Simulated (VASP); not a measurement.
# CeSiO4 (I4_1/amd) in VASP: settings compared, part 2 of 2

VASP 6.6.1. Earlier steps stand in the parts before.

**3. Electric field gradients, r2SCAN**

The input, POSCAR:

```
CeSiO4
1.0
   -3.4782000000      3.4782000000      3.0976500000
    3.4782000000     -3.4782000000      3.0976500000
    3.4782000000      3.4782000000     -3.0976500000
Ce Si O
2 2 8
Direct
    0.7500000000      0.2500000000      0.5000000000
    0.0000000000      0.0000000000      0.0000000000
    0.2500000000      0.7500000000      0.5000000000
    0.5000000000      0.5000000000      0.0000000000
    0.1506225189      0.3311748179      0.8194477010
    0.0811748179      0.7617271169      0.6805522990
    0.5117271169      0.3311748179      0.1805522990
    0.0811748179      0.4006225189      0.3194477010
    0.5993774811      0.9188251821      0.6805522990
    0.6688251821      0.8493774811      0.1805522990
    0.2382728831      0.9188251821      0.3194477010
    0.6688251821      0.4882728831      0.8194477010
```

The input, INCAR.step1:

```
SYSTEM = CeSiO4
  ALGO = Normal
  EDIFF = 1E-4
  ENCUT = 520
  GGA = PE
  ISMEAR = -1
  LASPH = .True.
  LCHARG = .False.
  LREAL = .False.
  LWAVE = .True.
  NBANDS = 52
  NELM = 100
  PREC = Accurate
  SIGMA = 0.02
```

The input, INCAR.step2:

```
SYSTEM = CeSiO4
  ALGO = Normal
  EDIFF = 1E-8
  ENCUT = 520
  ISIF = 2
  ISMEAR = -1
  ISTART = 1
  LASPH = .True.
  LCHARG = .False.
  LEFG = .True.
  LMIXTAU = .True.
  LREAL = .False.
  LWAVE = .False.
  METAGGA = R2SCAN
  NBANDS = 52
  NELM = 100
  PREC = Accurate
  SIGMA = 0.02
```

The input, KPOINTS:

```
k-points
0
Gamma
  5 5 5
  0 0 0
```

Potentials or basis: VASP PAW PBE potentials, release 64 (Ce, Si, O).

On the command line:

```console
cat potpaw_PBE.64/Ce/POTCAR potpaw_PBE.64/Si/POTCAR potpaw_PBE.64/O/POTCAR > POTCAR
cp INCAR.step1 INCAR
mpirun -np 1 vasp_std > vasp.out
cp INCAR.step2 INCAR
mpirun -np 1 vasp_std > vasp.out
```

OUTCAR:

```text
SYSTEM = CeSiO4
   EDIFF = 1E-8
   ENCUT = 520
   ISIF = 2
   ISMEAR = -1
   ISTART = 1
   LASPH = .True.
   LREAL = .False.
   METAGGA = R2SCAN
   NELM = 100
   PREC = Accurate

 ion  position               nearest neighbor table
   1  0.750  0.250  0.500-   5 2.28  10 2.28   7 2.28  12 2.28   6 2.41  11 2.41   9 2.41   8 2.41
                             3 3.10   3 3.10
   2  0.000  0.000  0.000-   8 2.28   9 2.28   6 2.28  11 2.28   7 2.41  12 2.41   5 2.41  10 2.41
                             4 3.10   4 3.10
   3  0.250  0.750  0.500-   6 1.63   8 1.63   9 1.63  11 1.63   1 3.10   1 3.10
   4  0.500  0.500  0.000-   5 1.63   7 1.63  10 1.63  12 1.63   2 3.10   2 3.10
   5  0.151  0.331  0.819-   4 1.63   1 2.28   2 2.41
   6  0.081  0.762  0.681-   3 1.63   2 2.28   1 2.41
   7  0.512  0.331  0.181-   4 1.63   1 2.28   2 2.41
   8  0.081  0.401  0.319-   3 1.63   2 2.28   1 2.41
   9  0.599  0.919  0.681-   3 1.63   2 2.28   1 2.41
  10  0.669  0.849  0.181-   4 1.63   1 2.28   2 2.41
  11  0.238  0.919  0.319-   3 1.63   2 2.28   1 2.41
  12  0.669  0.488  0.819-   4 1.63   1 2.28   2 2.41

  LATTYP: Found a body centered tetragonal cell.
 ALAT       =     6.9564000000
 C/A-ratio  =     0.8905899603

  Lattice vectors:

 A1 = (  -3.4782000000,   3.4782000000,   3.0976500000)
 A2 = (   3.4782000000,  -3.4782000000,   3.0976500000)
 A3 = (   3.4782000000,   3.4782000000,  -3.0976500000)

Analysis of symmetry for initial positions (statically):
=====================================================================
 Subroutine PRICEL returns:
 Original cell was already a primitive cell.

 Routine SETGRP: Setting up the symmetry group for a
 body centered tetragonal supercell.

 Subroutine GETGRP returns: Found 16 space group operations
 (whereof  8 operations were pure point group operations)
 out of a pool of 16 trial point group operations.

The static configuration has the point symmetry D_2d.
 The point group associated with its full space group is D_4h.

Analysis of symmetry for dynamics (positions and initial velocities):
[... 1199 lines left out ...]
      2.22221      0.00000      0.50290         0.237830     -0.000000      0.182688
      3.47820      1.25599      2.59475         0.000000     -0.237830     -0.182688
      1.25599     -0.00000      4.14357        -0.237830     -0.000000     -0.182688
      3.47820     -1.25599      2.59475         0.000000      0.237830     -0.182688
      2.22221      3.47820      1.04592         0.237830     -0.000000     -0.182688
 -----------------------------------------------------------------------------------
    total drift:                                0.000000      0.000000     -0.000000

  FREE ENERGIE OF THE ION-ELECTRON SYSTEM (eV)
  ---------------------------------------------------
  free  energy   TOTEN  =      -167.3354210271 eV

  energy  without entropy=     -167.3354210271  energy(sigma->0) =     -167.33542103

 Electric field gradients (V/A^2)
---------------------------------------------------------------------
 ion       V_xx      V_yy      V_zz      V_xy      V_xz      V_yz
---------------------------------------------------------------------
   1       0.546     0.546    -1.093    -0.000    -0.000    -0.000
   2       0.546     0.546    -1.093    -0.000    -0.000    -0.000
   3      10.221    10.221   -20.442     0.000    -0.000    -0.000
   4      10.221    10.221   -20.442     0.000    -0.000    -0.000
   5     -29.731    16.400    13.331     0.001     0.001    24.236
   6      16.400   -29.731    13.331     0.001   -24.235     0.001
   7     -29.731    16.400    13.331     0.001     0.001   -24.235
   8      16.400   -29.731    13.331     0.001    24.236     0.001
   9     -29.731    16.400    13.331     0.001     0.001    24.236
  10      16.400   -29.731    13.331     0.001    24.236     0.001
  11     -29.731    16.400    13.331     0.001     0.001   -24.235
  12      16.400   -29.731    13.331     0.001   -24.235     0.001
---------------------------------------------------------------------

 Electric field gradients after diagonalization (V/A^2)
 (convention: |V_zz| > |V_xx| > |V_yy|)
----------------------------------------------------------------------
 ion       V_xx      V_yy      V_zz     asymmetry (V_yy - V_xx)/ V_zz
----------------------------------------------------------------------
   1       0.546     0.546    -1.093       0.000
   2       0.546     0.546    -1.093       0.000
   3      10.221    10.221   -20.442       0.000
   4      10.221    10.221   -20.442       0.000
   5     -29.731    -9.419    39.150       0.519
   6     -29.731    -9.417    39.149       0.519
   7     -29.731    -9.417    39.149       0.519
   8     -29.731    -9.419    39.150       0.519
   9     -29.731    -9.419    39.150       0.519
  10     -29.731    -9.419    39.150       0.519
  11     -29.731    -9.417    39.149       0.519
  12     -29.731    -9.417    39.149       0.519
----------------------------------------------------------------------

           NMR quadrupolar parameters

 Cq : quadrupolar parameter    Cq=e*Q*V_zz/h
 eta: asymmetry parameters     (V_yy - V_xx)/ V_zz
 Q  : nuclear electric quadrupole moment in mb (millibarn)
----------------------------------------------------------------------
 ion       Cq(MHz)       eta       Q (mb)
----------------------------------------------------------------------
   1      -0.003       0.000       1.000
   2      -0.003       0.000       1.000
   3      -0.049       0.000       1.000
   4      -0.049       0.000       1.000
   5       0.095       0.519       1.000
   6       0.095       0.519       1.000
   7       0.095       0.519       1.000
   8       0.095       0.519       1.000
   9       0.095       0.519       1.000
  10       0.095       0.519       1.000
  11       0.095       0.519       1.000
  12       0.095       0.519       1.000
----------------------------------------------------------------------
```

OSZICAR.step1:

```text
N       E                     dE             d eps       ncg     rms          rms(c)
DAV:   1     0.104988529868E+04    0.10499E+04   -0.35642E+04  1872   0.185E+03
DAV:   2     0.148878628435E+03   -0.90101E+03   -0.76635E+03  2056   0.454E+02
DAV:   3    -0.859764646842E+02   -0.23486E+03   -0.21822E+03  2256   0.205E+02
[... 14 lines left out ...]
DAV:  18    -0.994114840233E+02   -0.36698E-03   -0.54248E-04  2312   0.143E-01    0.403E-01
DAV:  19    -0.994111431094E+02    0.34091E-03   -0.31165E-04  1960   0.167E-01    0.188E-01
DAV:  20    -0.994110260733E+02    0.11704E-03   -0.71076E-05  1436   0.714E-02    0.130E-01
DAV:  21    -0.994108370955E+02    0.18898E-03   -0.35670E-04  1824   0.137E-01    0.579E-02
DAV:  22    -0.994108012355E+02    0.35860E-04   -0.18302E-04  1716   0.105E-01
   1 F= -.99410801E+02 E0= -.99410801E+02  d E =-.198343E-12
```

Wall time 15 min (1 thread of AMD EPYC 9R45 (Zen 5), shared host); peak memory 0.41 GiB.

What came out:

```
Free energy            : -167.3354 eV
Pressure               : 2.6 GPa
Largest force          : 0.300 eV/Å
Band gap on the k mesh : 1.92 eV, indirect (least direct gap 1.94 eV)
```

Forces in eV/Å, atoms in the order of the input:
```
Ce   0.000  0.000  0.000
Ce   0.000  0.000  0.000
Si   0.000  0.000  0.000
Si   0.000  0.000  0.000
O    0.000  0.238  0.183
O   -0.238  0.000  0.183
O    0.000 -0.238  0.183
O    0.238  0.000  0.183
O    0.000 -0.238 -0.183
O   -0.238  0.000 -0.183
O    0.000  0.238 -0.183
O    0.238  0.000 -0.183
```

Electric field gradients, principal values (V/Å²):
| atom | Vxx | Vyy | Vzz |
| --- | --- | --- | --- |
| 1 Ce | 0.546 | 0.546 | -1.093 |
| 2 Ce | 0.546 | 0.546 | -1.093 |
| 3 Si | 10.221 | 10.221 | -20.442 |
| 4 Si | 10.221 | 10.221 | -20.442 |
| 5 O | -9.419 | -29.731 | 39.150 |
| 6 O | -9.417 | -29.731 | 39.149 |
| 7 O | -9.417 | -29.731 | 39.149 |
| 8 O | -9.419 | -29.731 | 39.150 |
| 9 O | -9.419 | -29.731 | 39.150 |
| 10 O | -9.419 | -29.731 | 39.150 |
| 11 O | -9.417 | -29.731 | 39.149 |
| 12 O | -9.417 | -29.731 | 39.149 |

Caveat: the PAW data sets were made with another functional, which shifts forces and pressure a little; spin-orbit coupling is left out, which moves the levels of the heavy elements; an odd mesh through Γ misses points on the zone boundary, where band edges often lie; without U or exact exchange the f levels are misplaced, which can shift volumes.
